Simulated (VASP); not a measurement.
# LaI (P6_3/mmc) in VASP: a series of runs, part 2 of 2

VASP 6.6.1. The steps go on from the part before.

### Step 3. Single point, r2SCAN

This run uses another cell than the first one, of 31.55 Å³/atom.

File POSCAR:

```
LaI
1.0
    3.9036042784      0.0000000000      0.0000000000
   -1.9518021392      3.3806204714      0.0000000000
    0.0000000000      0.0000000000      9.5638985300
La I
2 2
Direct
    0.0000000000      0.0000000000      0.0000000000
    0.0000000000      0.0000000000      0.5000000000
    0.3333333333      0.6666666667      0.2500000000
    0.6666666667      0.3333333333      0.7500000000
```

File INCAR.step1:

```
PREC     = Accurate       # precision mode
ENCUT    = 520            # plane-wave cutoff, eV
ISMEAR   = -1             # smearing method
SIGMA    = 0.1            # smearing width, eV
LREAL    = False          # projectors in reciprocal space
LASPH    = True           # aspherical terms in the spheres
NELM     = 100            # most SCF steps
NBANDS   = 26             # bands
GGA      = PE             # functional
ALGO     = Normal         # electronic algorithm
EDIFF    = 1E-4           # SCF threshold, eV
LWAVE    = True           # write WAVECAR
LCHARG   = False          # write CHGCAR
```

File INCAR.step2:

```
PREC     = Accurate       # precision mode
ENCUT    = 520            # plane-wave cutoff, eV
EDIFF    = 1E-6           # SCF threshold, eV
ISMEAR   = -1             # smearing method
SIGMA    = 0.1            # smearing width, eV
LREAL    = False          # projectors in reciprocal space
LASPH    = True           # aspherical terms in the spheres
NELM     = 100            # most SCF steps
ALGO     = Normal         # electronic algorithm
ISIF     = 2              # what is computed and relaxed
LWAVE    = False          # write WAVECAR
LCHARG   = True           # write CHGCAR
METAGGA  = R2SCAN         # meta-GGA
LMIXTAU  = True         
LELF     = True           # ELF
LVHAR    = True         
NBANDS   = 26             # bands
ISTART   = 1
```

File KPOINTS:

```
regular mesh
0
Gamma
  10 10 4
```

Potentials or basis: VASP PAW PBE potentials, release 64 (La, I).

On the command line:

```
$ cat potpaw_PBE.64/La/POTCAR potpaw_PBE.64/I/POTCAR > POTCAR
$ cp INCAR.step1 INCAR
$ mpirun -np 1 vasp_std > vasp.out
$ cp INCAR.step2 INCAR
$ mpirun -np 1 vasp_std > vasp.out
```

OUTCAR:

```text
PREC = Accurate
   ENCUT = 520
   EDIFF = 1E-6
   ISMEAR = -1
   LREAL = False
   LASPH = True
   NELM = 100
   ISIF = 2
   METAGGA = R2SCAN
   ISTART = 1

 ion  position               nearest neighbor table
   1  0.000  0.000  0.000-   3 3.29   4 3.29   3 3.29   4 3.29   4 3.29   3 3.29
   2  0.000  0.000  0.500-   3 3.29   4 3.29   3 3.29   4 3.29   4 3.29   3 3.29
   3  0.333  0.667  0.250-   1 3.29   2 3.29   1 3.29   2 3.29   1 3.29   2 3.29
   4  0.667  0.333  0.750-   1 3.29   2 3.29   1 3.29   2 3.29   1 3.29   2 3.29

  LATTYP: Found a hexagonal cell.
 ALAT       =     3.9036042784
 C/A-ratio  =     2.4500174321

  Lattice vectors:

 A1 = (   3.9036042784,   0.0000000000,   0.0000000000)
 A2 = (  -1.9518021392,   3.3806204714,   0.0000000000)
 A3 = (   0.0000000000,   0.0000000000,   9.5638985300)

Analysis of symmetry for initial positions (statically):
=====================================================================
 Subroutine PRICEL returns:
 Original cell was already a primitive cell.

 Routine SETGRP: Setting up the symmetry group for a
 hexagonal supercell.

 Subroutine GETGRP returns: Found 24 space group operations
 (whereof 12 operations were pure point group operations)
 out of a pool of 24 trial point group operations.

The static configuration has the point symmetry D_3d.
 The point group associated with its full space group is D_6h.

Analysis of symmetry for dynamics (positions and initial velocities):
=====================================================================
 Subroutine PRICEL returns:
 Original cell was already a primitive cell.

 Routine SETGRP: Setting up the symmetry group for a
 hexagonal supercell.

 Subroutine GETGRP returns: Found 24 space group operations
 (whereof 12 operations were pure point group operations)
 out of a pool of 24 trial point group operations.
[... 116 lines left out ...]
   PSTRESS=    0.0 pullay stress
   NELECT =      36.0000    total number of electrons
   NUPDOWN=      -1.0000    fix difference up-down
   EMIN   =  10.00;   EMAX   =-10.00  energy-range for DOS
   EFERMI =   0.00;   METHOD = LEGACY
   ISMEAR =    -1;   SIGMA  =   0.10  broadening in eV -4-tet -1-fermi 0-gaus
   EFERMI_NEDOS =   21; number of points for ismear=-14 and -15
   IALGO  =     38    algorithm
   IMIX   =      4    mixing-type and parameters
     AMIX     =   0.40;   BMIX     =  1.00
     AMIX_MAG =   1.60;   BMIX_MAG =  1.00
  volume/ion in A,a.u.               =      31.55       212.93
  Fermi-wavevector in a.u.,A,eV,Ry     =   1.077647  2.036458 15.800766  1.161324
  Thomas-Fermi vector in A             =   2.213565
   LORBIT       =      0    0 simple, 1 ext, 2 COOP (PROOUT), +10 PAW based schemes
   METAGGA = R2SCAN    functional components
   LHFCALC =     F    Hartree Fock is set to
   AEXX    =    0.0000 exact exchange contribution
   IVDW    =     0    specifies the selected vdW correction
   LEPSILON=     F    determine dielectric tensor
   LRPA    =     F    only Hartree local field effects (RPA)
 non-spin polarized calculation
  energy-cutoff  :      520.00
  volume of cell :      126.21
 maximum number of plane-waves:      3437
 NGX is ok and might be reduce to    30
   NGX = 15   NGY = 15   NGZ = 35

 number of electron      35.9999998 magnetization

 Free energy of the ion-electron system (eV)
  ---------------------------------------------------
  ext. energy  EPLUGINS =         0.00000000
  ---------------------------------------------------
  free energy    TOTEN  =      -113.59814603 eV

  energy without entropy =     -113.53208508  energy(sigma->0) =     -113.56511555

 E-fermi :   9.4109     XC(G=0): -10.3855

 val. band max:        9.3893919605   @ k =   0.2000   0.2000   0.0000
 cond. band min:       9.4769824147   @ k =   0.3000   0.3000   0.2500
 fundamental gap:      0.0875904541
 Fermi energy:         9.4108653945

 k-point     1 :       0.0000    0.0000    0.0000
  band No.  band energies     occupation
      1     -25.1624      2.00000
      2     -25.1552      2.00000
      3      -9.4034      2.00000
      4      -8.7272      2.00000
      5      -8.0544      2.00000
      6      -8.0544      2.00000
[... 685 lines left out ...]
     25      11.1413      0.00000
     26      11.1874      0.00000

 [... further k-points ...]
[... 5 lines left out ...]
  --------------------------------------------------------------------------------------
  -------------------------------------------------------------------------------------
  Total        2.3063764      2.3063764      2.3909631      0.0000000     -0.0000000      0.0000000
  in kB       29.2781487     29.2781487     30.3519289      0.0000000     -0.0000000      0.0000000
  external PRESSURE =      29.6360754 kB  Pullay stress =       0.0000000 kB

 VOLUME and BASIS-vectors are now :
 -----------------------------------------------------------------------------
  energy-cutoff  :      520.00
  volume of cell :      126.21
      direct lattice vectors                 reciprocal lattice vectors
     3.903604278  0.000000000  0.000000000     0.256173508  0.147901844  0.000000000
    -1.951802139  3.380620471  0.000000000     0.000000000  0.295803687  0.000000000
     0.000000000  0.000000000  9.563898530     0.000000000  0.000000000  0.104559871

 POSITION                                       TOTAL-FORCE (eV/Angst)
 -----------------------------------------------------------------------------------
      0.00000      0.00000      0.00000         0.000000     -0.000000      0.000000
      0.00000      0.00000      4.78195         0.000000     -0.000000      0.000000
     -0.00000      2.25375      2.39097        -0.000000      0.000000     -0.000000
      1.95180      1.12687      7.17292         0.000000     -0.000000      0.000000
 -----------------------------------------------------------------------------------
    total drift:                               -0.000000      0.000000      0.000000

  FREE ENERGIE OF THE ION-ELECTRON SYSTEM (eV)
  ---------------------------------------------------
  free  energy   TOTEN  =      -113.5981460279 eV

  energy  without entropy=     -113.5320850778  energy(sigma->0) =     -113.56511555
```

OSZICAR.step1:

```text
N       E                     dE             d eps       ncg     rms          rms(c)
DAV:   1     0.382666478891E+03    0.38267E+03   -0.12895E+04  2184   0.177E+03
DAV:   2     0.408920975345E+02   -0.34177E+03   -0.33056E+03  3184   0.294E+02
DAV:   3    -0.114493734268E+02   -0.52341E+02   -0.51071E+02  3288   0.154E+02
DAV:   4    -0.171442761366E+02   -0.56949E+01   -0.51401E+01  3996   0.407E+01
DAV:   5    -0.176903943188E+02   -0.54612E+00   -0.54194E+00  3608   0.133E+01    0.634E+00
DAV:   6    -0.171604889451E+02    0.52991E+00   -0.29926E+00  4336   0.115E+01    0.342E+00
DAV:   7    -0.171177005810E+02    0.42788E-01   -0.43547E-01  3672   0.367E+00    0.131E+00
DAV:   8    -0.171208744092E+02   -0.31738E-02   -0.85147E-02  4288   0.254E+00    0.305E-01
DAV:   9    -0.171208475444E+02    0.26865E-04   -0.32251E-03  3488   0.412E-01    0.108E-01
DAV:  10    -0.171208943362E+02   -0.46792E-04   -0.61923E-04  2944   0.246E-01
   1 F= -.17120894E+02 E0= -.17082430E+02  d E =-.769289E-01
```

Run time: 19 min. Hardware: 1 thread of Intel Xeon Platinum 8259CL at 2.50GHz (Skylake/Cascade Lake), shared host; peak memory 0.36 GiB.

What came out:

| Property | Result |
| --- | --- |
| Free energy | -113.5981 eV |
| Pressure | 3.0 GPa |
| Band gap on the k mesh | zero (bands 18 and 19 overlap by 0.45 eV) |

Stress tensor (GPa, compression positive):
```
2.93 0.00 0.00
0.00 2.93 0.00
0.00 0.00 3.04
```

Levels at points of the mesh, in eV from the Fermi level:
```tsv
k point	band 15	band 16	band 17	band 18	band 19	band 20	band 21	band 22
(0.00, 0.00, 0.00)	-3.45	-3.45	-2.13	-0.14	0.79	0.79	0.97	1.34
(0.50, 0.00, 0.00)	-4.77	-4.16	-1.66	-1.41	1.16	1.48	1.49	1.58
(0.00, 0.00, 0.50)	-3.70	-3.70	-1.21	-1.21	1.16	1.16	1.16	1.16
(0.50, 0.00, 0.50)	-4.49	-4.49	-1.35	-1.35	1.03	1.03	1.50	1.50
```

Caveat: the PAW data sets were made with another functional, which shifts forces and pressure a little; spin-orbit coupling is left out, which moves the levels of the heavy elements.

The gap in the log of VASP goes by the Fermi energy; the results here count the filled bands.